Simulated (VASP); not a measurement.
# CrB: accuracy against cost in the PAW data sets and SCF solver, part 2 of 3

How sensitive are energy, pressure and forces of CrB to the PAW data sets and SCF solver? The atoms are off their equilibrium sites, so that forces can be compared too. The series runs use PBEsol. Left out of this account: 1 further run (self-consistent run: it diverged and was aborted). The atoms of the start are displaced at random from the sites of a Cmcm cell.

VASP 6.6.1, plane waves and PAW; the level of theory is named at each step.

So far. Step 4 (PAW data sets: recommended 54: Cr pv B): With 30 valence electrons the pressure is -14.28 GPa, -1.35 GPa from the first of the series, after 15 cycles in 48 s. Step 5 (PAW data sets: semicore 64: Cr sv B): With 34 valence electrons the pressure is -15.52 GPa, -2.59 GPa from the first of the series, after 17 cycles in 82 s.

## (6) PAW data sets: GW 64: Cr sv GW B GW

This step: PBEsol, spin-polarised from a ferromagnetic start; plane waves and PAW (Cr_sv_GW, B_GW) (VASP 6.6.1).

INCAR

```
SYSTEM = CrB
PREC = Accurate
ENCUT = 510
EDIFF = 1E-06
NELM = 100
ISMEAR = -1
SIGMA = 0.05
LREAL = .FALSE.
ALGO = Normal
GGA = PS
NBANDS = 29
ISPIN = 2
MAGMOM = 3 3 0 0
LASPH = .TRUE.
LMAXMIX = 4
LORBIT = 11
LWAVE = .FALSE.
LCHARG = .FALSE.
KPAR = 4
ISIF = 2
```

POSCAR

```
CrB
1.0
    1.4845000000     -3.9290000000      0.0000000000
    1.4845000000      3.9290000000      0.0000000000
    0.0000000000      0.0000000000      2.9320000000
Cr B
2 2
Direct
    0.8444230000      0.1266050000      0.2430480000
    0.1581710000      0.8525320000      0.7502470000
    0.5569360000      0.4327550000      0.2501400000
    0.4410650000      0.5812210000      0.7621670000
```

KPOINTS

```
Automatic mesh
0
Gamma
8 8 8
0 0 0
```

PAW data sets: Cr_sv_GW and B_GW (PBE family, release 64).

On the command line:

```bash
> mpirun -np 4 vasp_std
```

What it wrote:

```text
[... set-up lines as in an earlier step ...]
 entering main loop
       N       E                     dE             d eps       ncg     rms          rms(c)
DAV:   1     0.400122723284E+03    0.40012E+03   -0.19538E+04 45886   0.175E+03
DAV:   2    -0.239199112134E+02   -0.42404E+03   -0.39431E+03 46112   0.832E+02
DAV:   3    -0.523124315295E+02   -0.28393E+02   -0.26924E+02 55316   0.251E+02
DAV:   4    -0.531164790616E+02   -0.80405E+00   -0.79302E+00 54832   0.372E+01
[...]
DAV:  13    -0.402709908571E+02   -0.63829E-04   -0.75037E-05 49111   0.135E-01    0.267E-02
DAV:  14    -0.402709873879E+02    0.34692E-05   -0.12764E-05 43964   0.984E-02    0.123E-02
DAV:  15    -0.402709874275E+02   -0.39605E-07   -0.20324E-06 29985   0.271E-02
   1 F= -.40270987E+02 E0= -.40259270E+02  d E =-.234354E-01  mag=    -0.0002
```

The job ended after 87 s (4 MPI ranks of Intel Xeon 6975P-C (Granite Rapids), shared host; peak memory 2 GiB; 5 min of CPU time).

From OUTCAR (step 6):

```text
  Total       -3.6698918     -2.6791741     -3.0433544      0.2618061      0.0103297      0.1462896
  in kB     -171.9125770   -125.5033535   -142.5630322     12.2640574      0.4838860      6.8527951
  external PRESSURE =    -146.6596542 kB  Pullay stress =       0.0000000 kB

 POSITION                                       TOTAL-FORCE (eV/Angst)
 -----------------------------------------------------------------------------------
      1.44149     -2.82031      0.71262         0.813223      0.365457      0.550612
      1.50039      2.72814      2.19972        -0.199670      1.246329      0.022548
      1.46920     -0.48791      0.73341         0.047499     -0.577452      0.189514
      1.51758      0.55067      2.23467        -0.661052     -1.034334     -0.762674
 -----------------------------------------------------------------------------------
    total drift:                               -0.000337     -0.000592      0.000320

  FREE ENERGIE OF THE ION-ELECTRON SYSTEM (eV)
  ---------------------------------------------------
  free  energy   TOTEN  =       -40.2709874275 eV

  energy  without entropy=      -40.2475520420  energy(sigma->0) =      -40.25926973

 magnetization (x)
# of ion       s       p       d       f       tot
--------------------------------------------------
    1        0.000  -0.000  -0.000  -0.000  -0.000
    2       -0.000  -0.000  -0.000  -0.000  -0.000
    3        0.000   0.000   0.000   0.000   0.000
    4        0.000   0.000   0.000   0.000   0.000
--------------------------------------------------
tot          0.000   0.000  -0.000  -0.000  -0.000

[... 1 part as in an earlier step ...]

[... 2 further parts left out ...]
[key lines of the parts left out:]
E-fermi :  10.7146
```

With 34 valence electrons the pressure is -14.67 GPa, -1.73 GPa from the first of the series, after 15 cycles in 87 s.

## (7) PAW data sets: hard 64: Cr pv B h

This step: PBEsol, spin-polarised from a ferromagnetic start; plane waves and PAW (Cr_pv, B_h) (VASP 6.6.1).

INCAR: that of step 6 with these lines changed.

```diff
@@ -2,3 +2,3 @@
 PREC = Accurate
-ENCUT = 510
+ENCUT = 910
 EDIFF = 1E-06
@@ -10,3 +10,3 @@
 GGA = PS
-NBANDS = 29
+NBANDS = 27
 ISPIN = 2
```

POSCAR is that of step 6.

KPOINTS is that of step 6.

PAW data sets: Cr_pv and B_h (PBE family, release 64).

On the command line:

```bash
> mpirun -np 4 vasp_std
```

What it wrote:

```text
[... set-up lines as in an earlier step ...]
 entering main loop
       N       E                     dE             d eps       ncg     rms          rms(c)
DAV:   1     0.372149849905E+03    0.37215E+03   -0.22032E+04 28104   0.191E+03
DAV:   2    -0.226046121018E+02   -0.39475E+03   -0.37366E+03 28194   0.491E+02
DAV:   3    -0.431118365100E+02   -0.20507E+02   -0.19794E+02 31709   0.116E+02
DAV:   4    -0.436162953042E+02   -0.50446E+00   -0.50112E+00 32763   0.172E+01
[...]
DAV:  13    -0.366875714517E+02   -0.77493E-05   -0.53268E-05 34476   0.596E-02    0.239E-02
DAV:  14    -0.366875749095E+02   -0.34578E-05   -0.13046E-05 31702   0.286E-02    0.119E-02
DAV:  15    -0.366875749299E+02   -0.20474E-07   -0.88195E-07 18606   0.108E-02
   1 F= -.36687575E+02 E0= -.36675765E+02  d E =-.236194E-01  mag=     0.0000
```

Wall time 2.1 min (4 MPI ranks); peak memory 3.3 GiB; 8.5 min of CPU time.

OUTCAR, selected parts (step 7):

```text
  Total       -3.4614009     -2.4250616     -2.7989607      0.2571493      0.0068953      0.1460729
  in kB     -162.1460213   -113.5996949   -131.1146396     12.0459155      0.3230016      6.8426451
  external PRESSURE =    -135.6201186 kB  Pullay stress =       0.0000000 kB

 POSITION                                       TOTAL-FORCE (eV/Angst)
 -----------------------------------------------------------------------------------
      1.44149     -2.82031      0.71262         0.811237      0.347085      0.548524
      1.50039      2.72814      2.19972        -0.201619      1.253243      0.021314
      1.46920     -0.48791      0.73341         0.046860     -0.580194      0.190760
      1.51758      0.55067      2.23467        -0.656479     -1.020134     -0.760599
 -----------------------------------------------------------------------------------
    total drift:                                0.000055     -0.000146      0.000018

  FREE ENERGIE OF THE ION-ELECTRON SYSTEM (eV)
  ---------------------------------------------------
  free  energy   TOTEN  =       -36.6875749299 eV

  energy  without entropy=      -36.6639555773  energy(sigma->0) =      -36.67576525

[... 2 parts as in an earlier step ...]

[... 2 further parts left out ...]
[key lines of the parts left out:]
E-fermi :  11.3242
```

With 30 valence electrons the pressure is -13.56 GPa, -0.63 GPa from the first of the series, after 15 cycles in 2.1 min.

## (8) PAW data sets: soft 64: Cr pv B s

This step: PBEsol, spin-polarised from a ferromagnetic start; plane waves and PAW (Cr_pv, B_s) (VASP 6.6.1).

INCAR: that of step 7 with these lines changed.

```diff
@@ -2,3 +2,3 @@
 PREC = Accurate
-ENCUT = 910
+ENCUT = 400
 EDIFF = 1E-06
```

POSCAR is that of step 7.

KPOINTS is that of step 7.

The projector-augmented-wave data sets are Cr_pv and B_s (PBE family, release 64).

On the command line:

```bash
> mpirun -np 4 vasp_std
```

What it wrote:

```text
[... set-up lines as in an earlier step ...]
 entering main loop
       N       E                     dE             d eps       ncg     rms          rms(c)
DAV:   1     0.275466189185E+03    0.27547E+03   -0.13583E+04 31416   0.112E+03
DAV:   2    -0.289977160923E+02   -0.30446E+03   -0.28443E+03 42104   0.524E+02
DAV:   3    -0.435116836834E+02   -0.14514E+02   -0.14017E+02 43437   0.147E+02
DAV:   4    -0.436916134658E+02   -0.17993E+00   -0.17909E+00 45460   0.110E+01
[...]
DAV:  13    -0.366600503403E+02   -0.52139E-05   -0.72461E-05 44930   0.811E-02    0.279E-02
DAV:  14    -0.366600530312E+02   -0.26909E-05   -0.12251E-05 40544   0.344E-02    0.142E-02
DAV:  15    -0.366600533282E+02   -0.29699E-06   -0.71893E-07 25569   0.141E-02
   1 F= -.36660053E+02 E0= -.36648239E+02  d E =-.236279E-01  mag=     0.0001
```

Wall time 54 s (4 MPI ranks); peak memory 1.3 GiB.

From OUTCAR (step 8):

```text
  Total       -3.6377237     -2.6021980     -2.9633057      0.2632131      0.0054511      0.1474673
  in kB     -170.4056944   -121.8974788   -138.8132272     12.3299645      0.2553515      6.9079626
  external PRESSURE =    -143.7054668 kB  Pullay stress =       0.0000000 kB

 POSITION                                       TOTAL-FORCE (eV/Angst)
 -----------------------------------------------------------------------------------
      1.44149     -2.82031      0.71262         0.813296      0.360447      0.550060
      1.50039      2.72814      2.19972        -0.201307      1.242979      0.020727
      1.46920     -0.48791      0.73341         0.045511     -0.601084      0.195086
      1.51758      0.55067      2.23467        -0.657500     -1.002342     -0.765874
 -----------------------------------------------------------------------------------
    total drift:                                0.000214      0.000613     -0.000179

  FREE ENERGIE OF THE ION-ELECTRON SYSTEM (eV)
  ---------------------------------------------------
  free  energy   TOTEN  =       -36.6600533282 eV

  energy  without entropy=      -36.6364254297  energy(sigma->0) =      -36.64823938

 magnetization (x)
# of ion       s       p       d       tot
------------------------------------------
    1       -0.000  -0.000  -0.000  -0.000
    2        0.000   0.000   0.001   0.001
    3       -0.000  -0.000   0.000  -0.000
    4       -0.000  -0.000   0.000  -0.000
--------------------------------------------------
tot         -0.000  -0.000   0.001   0.000

[... 1 part as in an earlier step ...]

[... 2 further parts left out ...]
[key lines of the parts left out:]
E-fermi :  11.4190
```

With 30 valence electrons the pressure is -14.37 GPa, -1.44 GPa from the first of the series, after 15 cycles in 54 s.

## (9) The PAW data sets series as a table

This step: convergence of PBEsol results with the datasets; plane waves and PAW (VASP 6.6.1).

Derived from the runs above.

Differences are taken from the run with recommended 64: Cr_pv B. Results of the series, by row:

```csv
setting,status,pressure (GPa),largest force difference (meV/Å),moment (μB),SCF cycles,wall time (s)
"minimal 64: Cr B, 420 eV",converged,-12.94,81.58,3.92e-4,16,36
"recommended 64: Cr_pv B, 420 eV",converged,-14.28,0,5.88e-4,15,45
"recommended 54: Cr_pv B, 420 eV",converged,-14.28,0,5.88e-4,15,48
"semicore 64: Cr_sv B, 520 eV",converged,-15.52,10.46,1.77e-4,17,82
"gw 64: Cr_sv_GW B_GW, 510 eV",converged,-14.67,22.74,-3.39e-4,15,87
"hard 64: Cr_pv B_h, 910 eV",converged,-13.56,10.63,4.54e-4,15,129
"soft 64: Cr_pv B_s, 400 eV",converged,-14.37,10.49,7.30e-4,15,54
```

## (10) SCF solver: ALGO = Normal

This step: PBEsol, spin-polarised from a ferromagnetic start; plane waves and PAW (Cr_pv, B) (VASP 6.6.1).

All solvers should reach one answer; they differ in cycles and robustness.

INCAR: that of step 8 with these lines changed.

```diff
@@ -2,3 +2,3 @@
 PREC = Accurate
-ENCUT = 400
+ENCUT = 420
 EDIFF = 1E-06
```

POSCAR is that of step 8.

KPOINTS is that of step 8.

PAW data sets: Cr_pv and B (PBE family, release 64).

On the command line:

```bash
> mpirun -np 4 vasp_std
```

What it wrote:

```text
[... set-up lines as in an earlier step ...]
 entering main loop
       N       E                     dE             d eps       ncg     rms          rms(c)
[... 15 cycles as in an earlier step ...]
   1 F= -.36677008E+02 E0= -.36665200E+02  d E =-.236161E-01  mag=     0.0001
```

Wall time 55 s (4 MPI ranks); peak memory 1.3 GiB; 3.4 min of CPU time.

OUTCAR, selected parts (step 10):

```text
   NELECT =      30.0000    total number of electrons

 E-fermi :  10.5479

 spin component 1
 k-point     1 :       0.0000    0.0000    0.0000
  band No.  band energies     occupation
    ...
     12       7.5844      1.00000
     13       8.7969      1.00000
     14       9.7641      1.00000
     15      10.0524      0.99995
     16      10.5263      0.60637
     17      10.9244      0.00054
     18      11.1591      0.00000
     19      11.6528      0.00000
     20      14.3937      0.00000
     21      15.2989      0.00000
    ...

 k-point     2 :       0.1250   -0.0000    0.0000
  band No.  band energies     occupation
    ...
     12       7.7874      1.00000
     13       9.2699      1.00000
     14       9.3762      1.00000
     15       9.6438      1.00000
     16       9.9894      0.99999
     17      10.9650      0.00024
     18      11.6426      0.00000
     19      12.2833      0.00000
     20      14.0753      0.00000
     21      14.7880      0.00000
    ...

[... 13 parts as in an earlier step ...]

[... 14 further parts left out ...]
```

Numbers from this step:

| Item | Value |
| --- | --- |
| free energy (TOTEN) | -36.68 eV |
| energy at zero smearing | -36.67 eV |
| Fermi energy | 10.55 eV |
| pressure | -14.28 GPa |

The series starts at -9.1663 eV an atom and -14.28 GPa, after 15 cycles in 55 s.

## (11) SCF solver: ALGO = Fast

INCAR: that of step 10 with these lines changed.

```diff
@@ -8,3 +8,3 @@
 LREAL = .FALSE.
-ALGO = Normal
+ALGO = Fast
 GGA = PS
```

POSCAR is that of step 10.

KPOINTS is that of step 10.

On the command line:

```bash
> mpirun -np 4 vasp_std
```

What it wrote:

```text
[... set-up lines as in an earlier step ...]
 entering main loop
       N       E                     dE             d eps       ncg     rms          rms(c)
[... 5 cycles as in an earlier step ...]
RMM:   6    -0.387701813174E+02    0.48630E+01   -0.33854E+01 32932   0.430E+01    0.142E+01
RMM:   7    -0.380146356795E+02    0.75555E+00   -0.45914E+00 30279   0.163E+01    0.143E+01
RMM:   8    -0.367849411066E+02    0.12297E+01   -0.53891E-01 32731   0.567E+00    0.444E+00
RMM:   9    -0.366774069908E+02    0.10753E+00   -0.12904E-01 33758   0.240E+00    0.156E+00
RMM:  10    -0.366753593488E+02    0.20476E-02   -0.25506E-02 34480   0.878E-01    0.676E-01
RMM:  11    -0.366764338906E+02   -0.10745E-02   -0.78892E-03 36610   0.514E-01    0.314E-01
RMM:  12    -0.366769093732E+02   -0.47548E-03   -0.25590E-03 42474   0.227E-01    0.967E-02
RMM:  13    -0.366769826202E+02   -0.73247E-04   -0.61102E-04 45698   0.100E-01    0.479E-02
WARNING in EDDRMM: call to ZHEGV failed, returncode =   8  4     23
RMM:  14    -0.366770027012E+02   -0.20081E-04   -0.15222E-04 46881   0.477E-02    0.270E-02
RMM:  15    -0.366770066020E+02   -0.39007E-05   -0.41177E-05 45970   0.245E-02    0.976E-03
WARNING in EDDRMM: call to ZHEGV failed, returncode =   8  4     24
RMM:  16    -0.366770074695E+02   -0.86754E-06   -0.10553E-05 39017   0.121E-02    0.432E-03
RMM:  17    -0.366770076529E+02   -0.18337E-06   -0.25200E-06 32020   0.583E-03
   1 F= -.36677008E+02 E0= -.36665200E+02  d E =-.236161E-01  mag=     0.0000
```

It took 66 s on 4 MPI ranks; peak memory 1.4 GiB.

From OUTCAR (step 11):

```text
  Total       -3.6088712     -2.5626581     -2.9348363      0.2596256      0.0049118      0.1473560
  in kB     -169.0541270   -120.0452722   -137.4796022     12.1619139      0.2300868      6.9027529
  external PRESSURE =    -142.1930005 kB  Pullay stress =       0.0000000 kB

 POSITION                                       TOTAL-FORCE (eV/Angst)
 -----------------------------------------------------------------------------------
      1.44149     -2.82031      0.71262         0.813270      0.350095      0.549884
      1.50039      2.72814      2.19972        -0.201617      1.252421      0.020875
      1.46920     -0.48791      0.73341         0.045989     -0.590542      0.194103
      1.51758      0.55067      2.23467        -0.657641     -1.011974     -0.764862
 -----------------------------------------------------------------------------------
    total drift:                                0.000275      0.000853     -0.000239

  FREE ENERGIE OF THE ION-ELECTRON SYSTEM (eV)
  ---------------------------------------------------
  free  energy   TOTEN  =       -36.6770076529 eV

  energy  without entropy=      -36.6533915473  energy(sigma->0) =      -36.66519960

 magnetization (x)
# of ion       s       p       d       tot
------------------------------------------
    1        0.000  -0.000   0.000   0.000
    2        0.000  -0.000  -0.000   0.000
    3       -0.000  -0.000   0.000  -0.000
    4       -0.000  -0.000   0.000  -0.000
--------------------------------------------------
tot          0.000  -0.000   0.000   0.000

[... 2 parts as in an earlier step ...]

[... 1 further part left out ...]
[key lines of the parts left out:]
E-fermi :  10.5479
```

Against the first of the series the energy stays within 0.01 meV an atom; the pressure moves by +0.07 GPa, after 17 cycles in 66 s.

## (12) SCF solver: ALGO = VeryFast

INCAR: that of step 11 with these lines changed.

```diff
@@ -8,3 +8,3 @@
 LREAL = .FALSE.
-ALGO = Fast
+ALGO = VeryFast
 GGA = PS
```

POSCAR is that of step 11.

KPOINTS is that of step 11.

On the command line:

```bash
> mpirun -np 4 vasp_std
```

What it wrote:

```text
[... set-up lines as in an earlier step ...]
 entering main loop
       N       E                     dE             d eps       ncg     rms          rms(c)
RMM:   1     0.500522155673E+02    0.50052E+02   -0.13166E+04 14040   0.985E+02
RMM:   2    -0.709493426359E+02   -0.12100E+03   -0.28004E+03 14040   0.284E+02
RMM:   3    -0.370808241148E+02    0.33869E+02   -0.23927E+02 14040   0.113E+02
RMM:   4    -0.425281775215E+02   -0.54474E+01   -0.35033E+01 14040   0.459E+01
[...]
RMM:  21    -0.366770032577E+02   -0.18557E-04   -0.14340E-04 48895   0.495E-02    0.227E-02
RMM:  22    -0.366770067677E+02   -0.35099E-05   -0.35554E-05 47909   0.259E-02    0.107E-02
RMM:  23    -0.366770074254E+02   -0.65771E-06   -0.97825E-06 41018   0.130E-02
   1 F= -.36677007E+02 E0= -.36665199E+02  d E =-.236163E-01  mag=     0.0001
```

Run time: 96 s. Hardware: 4 MPI ranks; peak memory 1.4 GiB; 6.3 min of CPU time.

From OUTCAR (step 12):

```text
  Total       -3.6059903     -2.5601402     -2.9319008      0.2595832      0.0049413      0.1473724
  in kB     -168.9191707   -119.9273228   -137.3420944     12.1599287      0.2314705      6.9035203
  external PRESSURE =    -142.0628626 kB  Pullay stress =       0.0000000 kB

 POSITION                                       TOTAL-FORCE (eV/Angst)
 -----------------------------------------------------------------------------------
      1.44149     -2.82031      0.71262         0.812937      0.348807      0.549687
      1.50039      2.72814      2.19972        -0.201537      1.253261      0.020968
      1.46920     -0.48791      0.73341         0.046095     -0.590267      0.194145
      1.51758      0.55067      2.23467        -0.657495     -1.011801     -0.764800
 -----------------------------------------------------------------------------------
    total drift:                               -0.000199     -0.000002     -0.000438

  FREE ENERGIE OF THE ION-ELECTRON SYSTEM (eV)
  ---------------------------------------------------
  free  energy   TOTEN  =       -36.6770074254 eV

  energy  without entropy=      -36.6533911188  energy(sigma->0) =      -36.66519927

 magnetization (x)
# of ion       s       p       d       tot
------------------------------------------
    1        0.000  -0.000  -0.000  -0.000
    2        0.000   0.000   0.000   0.000
    3        0.000   0.000   0.000   0.000
    4        0.000   0.000   0.000   0.000
--------------------------------------------------
tot          0.000   0.000  -0.000  -0.000

[... 2 parts as in an earlier step ...]

[... 1 further part left out ...]
[key lines of the parts left out:]
E-fermi :  10.5478
```

Against the first of the series the energy stays within 0.01 meV an atom; the pressure moves by +0.08 GPa, after 23 cycles in 96 s.

[end of part 2 of 3]

[Lines on the potential files, build, host, timing and source positions are cut from VASP's logs without a mark.]

[Logs are printed without paths, hosts, clocks, repeated set-up lines and the standing remarks that a program may print on its own settings, such as how far it seeks lower states.]

[Hosts, paths, dates, database ids (printed as entryN), source tags and the programs' standing remarks are cut or masked in the printed files.]

[A measured line is paired with the nearest computed mode of its activity, which favours agreement.]

[In band tables of VASP the shares of atoms and orbitals are scaled to a sum of 1 inside the atoms' spheres.]
